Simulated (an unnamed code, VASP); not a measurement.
## HfS2: VASP beside the unnamed code

Aim: how closely do two programs agree when they are given the same cell, functional and k mesh? The cell is taken from a series of runs on this material, whose earlier steps may have relaxed, scaled, displaced or heated it; both programs get it as it stands.

Program: the unnamed code. Level of theory: plane waves, with VASP 6.6.1 beside it; single point at PBEsol. Results are calculated unless marked as measured.

## Step 1: The structure

It takes space group P-3m1 (No. 164, trigonal). Conventional cell: a = 3.590 Å, b = 3.590 Å, c = 5.925 Å, α = 90.00°, β = 90.00°, γ = 120.00°. Nearest to Hf lie 6 S at 2.53 Å. Nearest to S lie 3 Hf at 2.53 Å. Farther neighbours and most contacts between anions are not listed.

Coordinates:

```cif
data_structure
_symmetry_space_group_name_H-M 'P-3m1'
_symmetry_Int_Tables_number 164
_cell_length_a 3.5900
_cell_length_b 3.5900
_cell_length_c 5.9247
_cell_angle_alpha 90.000
_cell_angle_beta 90.000
_cell_angle_gamma 120.000
_cell_volume 66.13
loop_
_atom_site_label
_atom_site_type_symbol
_atom_site_symmetry_multiplicity
_atom_site_Wyckoff_symbol
_atom_site_fract_x
_atom_site_fract_y
_atom_site_fract_z
_atom_site_occupancy
Hf1 Hf 1 a 0.00000 0.00000 0.00000 1
S1 S 2 d 0.66667 0.33333 0.75597 1
```

## Step 2: VASP: single point, PBEsol

With cell and atoms fixed, the geometry can't cause a difference; cores, projectors, grids and the points listed under the comparison can.

Lines of VASP's logs that name or quote its potential files are left out.

INCAR

```
SYSTEM = HfS2
PREC = Accurate
ENCUT = 400
EDIFF = 1E-06
NELM = 100
ISMEAR = -5
SIGMA = 0.1
LREAL = .FALSE.
ALGO = Normal
GGA = PS
NBANDS = 17
LASPH = .TRUE.
LORBIT = 11
LWAVE = .FALSE.
LCHARG = .FALSE.
KPAR = 2
ISIF = 2
```

POSCAR

```
HfS2
1.0
    3.5899628157      0.0000000000      0.0000000000
   -1.7949814079      3.1089989970      0.0000000000
    0.0000000000      0.0000000000      5.9246702216
Hf S
1 2
Direct
    0.0000000000      0.0000000000      0.0000000000
    0.6666666700      0.3333333300      0.7559749979
    0.3333333300      0.6666666700      0.2440250021
```

KPOINTS

```
Automatic mesh
0
Gamma
11 11 6
0 0 0
```

The projector-augmented-wave data sets are Hf_pv and S (PBE family, release 64).

Started as:

```bash
> mpirun -np 2 vasp_std
```

Numbers of over 12 decimals in the logs are rounded to 6 here.

The log of the run:

```text
[banner, memory and clock lines left out]
running    2 mpi-ranks, on    1 nodes
 distrk:  each k-point on    1 cores,    2 groups
 distr:  one band on    1 cores,    1 groups

 POSCAR found type information on POSCAR HfS
 POSCAR found :  2 types and       3 ions
|                                                                             |
|               ----> ADVICE to this user running VASP <----                  |
|                                                                             |
|     You enforced a specific xc type in the INCAR file but a different       |
|     [... a line on the potential file left out ...]
|     I HOPE YOU KNOW WHAT YOU ARE DOING!                                     |
|                                                                             |

 LDA part: xc-table for (Slater+PW92), standard interpolation
 POSCAR, INCAR and KPOINTS ok, starting setup
 FFT: planning ... GRIDC
 FFT: planning ... GRID_SOFT
 FFT: planning ... GRID
 WAVECAR not read
 entering main loop
       N       E                     dE             d eps       ncg     rms          rms(c)
DAV:   1     0.788985830877E+02    0.78899E+02   -0.96329E+03  2872   0.937E+02
DAV:   2    -0.212113340296E+02   -0.10011E+03   -0.98201E+02  3750   0.220E+02
DAV:   3    -0.256327268741E+02   -0.44214E+01   -0.44082E+01  3882   0.420E+01
DAV:   4    -0.256833941506E+02   -0.50667E-01   -0.50645E-01  3949   0.523E+00
DAV:   5    -0.256844414250E+02   -0.10473E-02   -0.10471E-02  4005   0.685E-01    0.524E+01
DAV:   6    -0.241845541011E+02    0.14999E+01   -0.40902E+00  3333   0.985E+00    0.379E+01
DAV:   7    -0.241291018028E+02    0.55452E-01   -0.16364E+00  3837   0.739E+00    0.320E+00
DAV:   8    -0.240679525566E+02    0.61149E-01   -0.26770E-01  3416   0.301E+00    0.193E+00
DAV:   9    -0.240649472240E+02    0.30053E-02   -0.30043E-02  3799   0.102E+00    0.697E-01
DAV:  10    -0.240650474234E+02   -0.10020E-03   -0.27579E-03  3607   0.286E-01    0.313E-01
DAV:  11    -0.240650950967E+02   -0.47673E-04   -0.20579E-04  3882   0.912E-02    0.270E-01
DAV:  12    -0.240650738770E+02    0.21220E-04   -0.73926E-05  3345   0.471E-02    0.249E-02
DAV:  13    -0.240650757898E+02   -0.19129E-05   -0.62861E-06  3849   0.153E-02    0.638E-03
DAV:  14    -0.240650759120E+02   -0.12215E-06   -0.28184E-07  2123   0.329E-03
   1 F= -.24065076E+02 E0= -.24065076E+02  d E =0.000000E+00
```

Parts of OUTCAR (step 2):

```text
ion  position               nearest neighbor table
   1  0.000  0.000  0.000-   2 2.53   3 2.53   3 2.53   2 2.53   2 2.53   3 2.53
   2  0.667  0.333  0.756-   1 2.53   1 2.53   1 2.53
   3  0.333  0.667  0.244-   1 2.53   1 2.53   1 2.53

  LATTYP: Found a hexagonal cell.
 ALAT       =     3.5899628157
 C/A-ratio  =     1.6503430608

 Subroutine GETGRP returns: Found 12 space group operations
 (whereof 12 operations were pure point group operations)

The static configuration has the point symmetry D_3d.

 Found     84 irreducible k-points:

   k-points           NKPTS =     84   k-points in BZ     NKDIM =     84   number of bands    NBANDS=     17

   dimension x,y,z NGX =    24 NGY =   24 NGZ =   40
   dimension x,y,z NGXF=    48 NGYF=   48 NGZF=   80

   ENCUT  =  400.0 eV  29.40 Ry    5.42 a.u.   5.85  5.85  9.66*2*pi/ulx,y,z

   NELECT =      22.0000    total number of electrons

 k-points in reciprocal lattice and weights: Automatic mesh
   0.00000000  0.00000000  0.00000000       0.001
   0.09090909  0.00000000  0.00000000       0.008
   0.18181818  0.00000000  0.00000000       0.008
   0.27272727 -0.00000000  0.00000000       0.008
   0.36363636  0.00000000  0.00000000       0.008
   0.45454545  0.00000000  0.00000000       0.008
   0.09090909  0.09090909  0.00000000       0.008
   0.18181818  0.09090909  0.00000000       0.017
   0.27272727  0.09090909  0.00000000       0.017
[...]
0.27272727  0.27272727  0.50000000       0.008
   0.36363636  0.27272727  0.50000000       0.008

 average (electrostatic) potential at core
       1 -38.7426       2 -87.2214       3 -87.2214

 E-fermi :   3.3869

 k-point     1 :       0.0000    0.0000    0.0000
  band No.  band energies     occupation
    ...
      7       0.5114      2.00000
      8       0.5114      2.00000
      9       3.2484      2.00000
     10       3.2734      2.00000
     11       3.2734      2.00000
     12       5.2416      0.00000
     13       5.2416      0.00000
     14       5.8023      0.00000
     15       8.7764      0.00000
     16       8.7764      0.00000
    ...

 k-point     2 :       0.0909    0.0000    0.0000
  band No.  band energies     occupation
    ...
      7       0.3745      2.00000
      8       0.5648      2.00000
      9       2.6201      2.00000
     10       3.0136      2.00000
     11       3.2855      2.00000
     12       5.2639      0.00000
     13       5.5498      0.00000
     14       5.9614      0.00000
     15       8.3721      0.00000
     16       8.7572      0.00000
    ...

 k-point     3 :       0.1818    0.0000    0.0000
  band No.  band energies     occupation
    ...
      7       0.1172      2.00000
      8       0.6932      2.00000
      9       1.4027      2.00000
     10       2.5527      2.00000
     11       3.1531      2.00000
     12       5.0494      0.00000
     13       6.1260      0.00000
     14       6.3607      0.00000
     15       8.4234      0.00000
     16       8.8266      0.00000
    ...

  Total       -0.0508050     -0.0508050      0.0220976      0.0000000      0.0000000      0.0000000
  in kB       -1.2309548     -1.2309548      0.5354042      0.0000000      0.0000000      0.0000000
  external PRESSURE =      -0.6421685 kB  Pullay stress =       0.0000000 kB

  energy-cutoff  :      400.00
  volume of cell :       66.13
      direct lattice vectors                 reciprocal lattice vectors
     3.589962816  0.000000000  0.000000000     0.278554417  0.160823468  0.000000000
    -1.794981408  3.108998997  0.000000000     0.000000000  0.321646936  0.000000000
     0.000000000  0.000000000  5.924670222     0.000000000  0.000000000  0.168785766

 POSITION                                       TOTAL-FORCE (eV/Angst)
 -----------------------------------------------------------------------------------
      0.00000      0.00000      0.00000         0.000000      0.000000      0.000000
      1.79498      1.03633      4.47890         0.000000     -0.000000     -0.006689
     -0.00000      2.07267      1.44577        -0.000000      0.000000      0.006689
 -----------------------------------------------------------------------------------
    total drift:                               -0.000000      0.000000      0.000000

  FREE ENERGIE OF THE ION-ELECTRON SYSTEM (eV)
  ---------------------------------------------------
  free  energy   TOTEN  =       -24.0650759120 eV

  energy  without entropy=      -24.0650759120  energy(sigma->0) =      -24.06507591

 total charge
# of ion       s       p       d       tot
------------------------------------------
    1        0.316   6.552   1.487   8.355
    2        1.337   2.409   0.000   3.746
    3        1.337   2.409   0.000   3.746
--------------------------------------------------
tot          2.991  11.370   1.487  15.848

[... 3 further parts left out ...]
```

Harder data sets than Hf_pv exist (the GW ones), and pressures, volumes and forces can shift noticeably with them.

## Step 3: unnamed code: single point, PBEsol

The unnamed code runs on its default PAW (the set named soft_2) files.

The same cell, functional, mesh and smearing now go to the unnamed code, which takes its cutoff from its data sets.

input.yaml

```yaml
crystal:
  lattice:
    - [3.5899628157, 0.0, 0.0]
    - [-1.7949814079, 3.108998997, 0.0]
    - [0.0, 0.0, 5.9246702216]
  atoms:
    - { symbol: Hf, position: [0.0, 0.0, 0.0] }
    - { symbol: S, position: [0.66666667, 0.33333333, 0.7559749979] }
    - { symbol: S, position: [0.33333333, 0.66666667, 0.2440250021] }
hamiltonian:
  xc: pbesol
  pseudopotentials: { kind: paw }
kpoints:
  mp_grid: { grid: [11, 11, 6] }
scf:
  occupations: { method: tetrahedron }
output:
  forces: true
  stress: true
```

Started as:

```bash
> dft run input.yaml --threads 2 --pin off --max-ram 4608MiB --backend cpu --events-out ev --progress --plain --runs-dir out
```

The log of the run:

```text
Warning: output.forces, output.stress, relax.cell or npt_langevin: where a Kohn–Sham band that disperses or a degenerate level is filled in part under the method tetrahedron, the forces or the stress that this run publishes need not agree with its energy (scf.occupations.method in the input reference, under Limitations); prefer a smearing scheme for the forces or the stress
Engine: dft, aarch64-unknown-linux-gnu
Pseudopotentials: kind: paw
Pseudopotential: Hf, paw, valence charge 26, recommended cutoff 420 eV (normal), Hf.paw
Pseudopotential: S, paw, valence charge 6, recommended cutoff 420 eV (normal), S.paw
Functional definition: PBEsol
  exchange = pbesol_x
  correlation = pbesol_c
Crystal: 3 atoms, lattice volume = 66.126 Å³
Basis set: ecut = 420 eV, 1285 PW (Γ), exchange–correlation on 48×48×80 points (8 copies of the dense FFT grid, shifted against one another)
Bands: 23, of which v1, the nominal top of the filled ones, is band 19 counted from 1 (18 counted from 0)
Symmetry: 12 space group operations
Space group: P-3m1 (ITA 164), of the structure as read, at distance tolerance 4.0e-5 Å
k-points: 84 of 726
Non-local potential: Hf, projectors of the file, l = 0: 3, l = 1: 2, l = 2: 2, l = 3: 3
Non-local potential: S, projectors of the file, l = 0: 2, l = 1: 2, l = 2: 2
PAW form: soft (Blöchl's): semilocal exchange-correlation on the pseudo side does not see the compensation charge
PAW frozen core: Hf, regenerated for the run's functional, and the local potential with it (the file was generated under x = pbe(κ = 0.804, μ = 0.219515), c = pbe(β = 0.066725))
PAW frozen core: S, regenerated for the run's functional, and the local potential with it (the file was generated under x = pbe(κ = 0.804, μ = 0.219515), c = pbe(β = 0.066725))
PAW one-centre angular grid: Hf, 590 points (default); XC on 64 Gauss nodes
PAW one-centre angular grid: S, 110 points (default); XC on 64 Gauss nodes
Initial density: superposition of atomic densities (neutral atoms: chi_scale 0, normalization atom), corrected by the library's trained network
Initial wavefunctions: pseudopotential atomic-orbital guess
Functional: x = pbesol(κ = 0.804, μ = 0.123457), c = pbesol(β = 0.046)
SCF iter   1: F=—  HF=-17372.582132 eV  |F-HF|=—  |Δ(HF+E_count)|=         —  Δρ=5.49e-3  dr2=3.94e-2  ethr=1.77e-3  ⟨swp⟩=6.0  Hψ=8332  notcnv=0
preconditioner: auto → Resta (q_TF=auto, 2.488 Å⁻¹)  ε∞=5.6  [insulator: Δε(μ)=0.843 eV  Ē_g=11.677 eV  n_scr=22 (ndim 8)  ℏωp=25.0 eV  f_vac=0.071  ε∞_Penn≈5.6]
SCF iter   2: F=—  HF=-17372.574082 eV  |F-HF|=—  |Δ(HF+E_count)|=   8.05e-3  Δρ=1.74e-3  dr2=2.29e-3  ethr=1.04e-4  ⟨swp⟩=2.0  Hψ=3260  notcnv=0
SCF iter   3: F=—  HF=-17372.573971 eV  |F-HF|=—  |Δ(HF+E_count)|=   1.11e-4  Δρ=6.97e-4  dr2=3.24e-4  ethr=6.02e-6  ⟨swp⟩=2.0  Hψ=3522  notcnv=0
SCF iter   4: F=—  HF=-17372.574013 eV  |F-HF|=—  |Δ(HF+E_count)|=   4.17e-5  Δρ=3.52e-4  dr2=1.18e-4  ethr=8.52e-7  ⟨swp⟩=2.0  Hψ=3834  notcnv=0
SCF iter   5: F=—  HF=-17372.574038 eV  |F-HF|=—  |Δ(HF+E_count)|=   2.58e-5  Δρ=9.68e-5  dr2=5.67e-6  ethr=3.11e-7  ⟨swp⟩=2.0  Hψ=3496  notcnv=0
SCF iter   6: F=—  HF=-17372.574053 eV  |F-HF|=—  |Δ(HF+E_count)|=   1.51e-5  Δρ=2.86e-5  dr2=8.33e-7  ethr=1.49e-8  ⟨swp⟩=2.6  Hψ=3921  notcnv=0
SCF iter   7: F=-17372.574054 eV  HF=-17372.574054 eV  |F-HF|=4.40e-8  |Δ(HF+E_count)|=   6.68e-7  Δρ=7.30e-6  dr2=4.26e-8  ethr=2.63e-10  ⟨swp⟩=3.1  Hψ=9064  notcnv=0
SCF 1 converged in 7 iterations: F = -17372.574054 eV  dr2 = 4.26e-8
  greatest PAW one-centre occupation: 0.998 electrons in one spin orbital (limit 2), on the Hf atom at site 0 (counted from 0), in its partial waves of l = 3
SCF converged after 7 iterations
Stability not checked: this state was not tested for a lower state beside it, because cold or Methfessel-Paxton smearing, or corrected tetrahedra, fill the levels in a way that the test cannot read (fill_not_monotonic; see scf.lower_state_search)
Free energy (F): -17372.574054 eV
Harris-Foulkes:  -17372.574054 eV  (|F-HF|=4.40e-8)
Internal energy: -17372.574054 eV  (E = F + TS)
E sigma→0 (E₀):  -17372.574054 eV
Fermi energy:    9.122605 eV
--- Per-component energies (eV) ---
  E_band       = -204.077283
  E_kinetic    = 635.313653
  E_local      = -8255.525437  (includes V_loc(G=0)·N_el)
  E_nonlocal   = -1180.736549
  E_hartree    = 3813.035893
  E_xc         = -489.870401
  E_vxc        = -440.584565  (∫ρ·V_xc dr)
  E_paw        = -7974.996905  (= ΣΔE_a)
  E_vpaw       = 1411.374871  (= ΣTr[D̂ρ^β])
  E_aug_tail   = 0.000002  (compensation charges beyond the density's cutoff)
  E_ewald      = -3921.169299
  E_core_change = 1.374990  (= ΣΔE_core)
  E_smearing   = -0.000000  (= −TS)
  E_closure    = -0.000000  (closes the sum)
  Σ components = -17372.574054   (vs F -17372.574054, Δ=0.00e0)
--- Forces (eV/Å), atoms counted from 1 ---
  atom   1  Hf     0.00000000    -0.00000000     0.00000000
  atom   2  S      0.00000000    -0.00000000    -0.05711591
  atom   3  S     -0.00000000     0.00000000     0.05711591
  max |Σ_I F_I| component: 9.25e-18 eV/Å
--- Stress (GPa, compression-positive) ---
        0.353014       0.000000       0.000000
        0.000000       0.353014      -0.000000
        0.000000      -0.000000       0.449005
  P = ⅓ Tr σ = 0.3850 GPa (3.850 kbar)
--- Band table (eV; the first three rows and the last of 84) ---
  k-point 0: bands = [... 15 lower, 6.3133, 9.0881, 9.1082, 9.1082, 11.0484, 11.0484, 11.6177, 14.5722]
  k-point 1: bands = [... 15 lower, 6.3222, 8.6277, 9.0763, 9.0763, 11.0383, 11.0383, 11.7664, 14.6701]
  k-point 2: bands = [... 15 lower, 6.3404, 7.7440, 9.0135, 9.0135, 11.0178, 11.0178, 11.9242, 14.8792]
  k-point 83: bands = [... 15 lower, 5.7263, 6.7805, 7.1784, 7.4101, 11.6477, 12.4704, 12.6557, 14.9920]
```

Elapsed: 3.8 s, on 2 threads of Arm Neoverse V2, shared host; peak memory 0.39 GiB.

The run ends at a pressure of 0.39 GPa, with forces up to 0.057 eV/Å.

## Step 4: Differences

Known differences besides the potentials themselves: the data sets hold 38 valence electrons in the unnamed code (default PAW (the set named soft_2) files) and 22 in VASP; the cutoff is 420 eV in the unnamed code and 400 eV in VASP; the unnamed code makes its cores anew for this functional, VASP keeps those of its PBE data sets. Total energies have different zeros and are not compared.

Both answers:

| quantity | unnamed code | VASP | difference |
| --- | --- | --- | --- |
| pressure (GPa) | 0.39 | -0.06 | +0.45 |
| gap on the k mesh (eV) | 0.939 | 0.964 | -0.025 |

At this near-relaxed geometry the largest component of a force difference is 50 meV/Å. A gap on the mesh is an upper bound, since the band edges may lie between its points; neither run holds spin-orbit coupling, which can move the band edges of a compound of Hf.

## Step 5: Further runs

Further runs change the set-up of one program: the unnamed code's method, potentials or start, or VASP's data sets, cutoff or form of LDA. The table gives the unnamed code less VASP for each quantity, since a change that brings one quantity closer may part another.

| run | r.m.s. force difference (meV/Å) | pressure (GPa) | gap on the k mesh (eV) |
| --- | --- | --- | --- |
| as above | 24 | 0.45 | -0.025 |
| VASP with the data sets Hf_sv_GW and S_GW and a cutoff of 520 eV | 3.8 | 0.12 | -0.0067 |
| VASP with the data sets Hf_pv and S_h and a cutoff of 650 eV | 23 | 0.37 | -0.022 |

## Step 6: What came out

```json
{
 "r.m.s. force difference (single point, PBEsol)": "24 meV/Å"
}
```

What this shows: The r.m.s. force difference is 24 meV/Å (single point, PBEsol), beyond the 12 meV/Å picked in this series as the mark of a large difference. Single point, PBEsol, VASP with the data sets Hf_sv_GW and S_GW and a cutoff of 520 eV: r.m.s. force difference goes from 24 to 3.8 meV/Å; the difference in pressure goes from 0.45 to 0.12 GPa; the difference in gap on the k mesh goes from -0.025 to -0.0067 eV. Such differences can come from data sets, numerical settings and the points named under the comparisons, not from the functional's error against experiment.

[Lines on the potential files, build, host, timing and source positions are cut from VASP's logs without a mark.]

[Logs are printed without paths, hosts, clocks, repeated set-up lines and the standing remarks that a program may print on its own settings, such as how far it seeks lower states.]

[Hosts, paths, dates, database ids (printed as entryN), source tags and the programs' standing remarks are cut or masked in the printed files.]
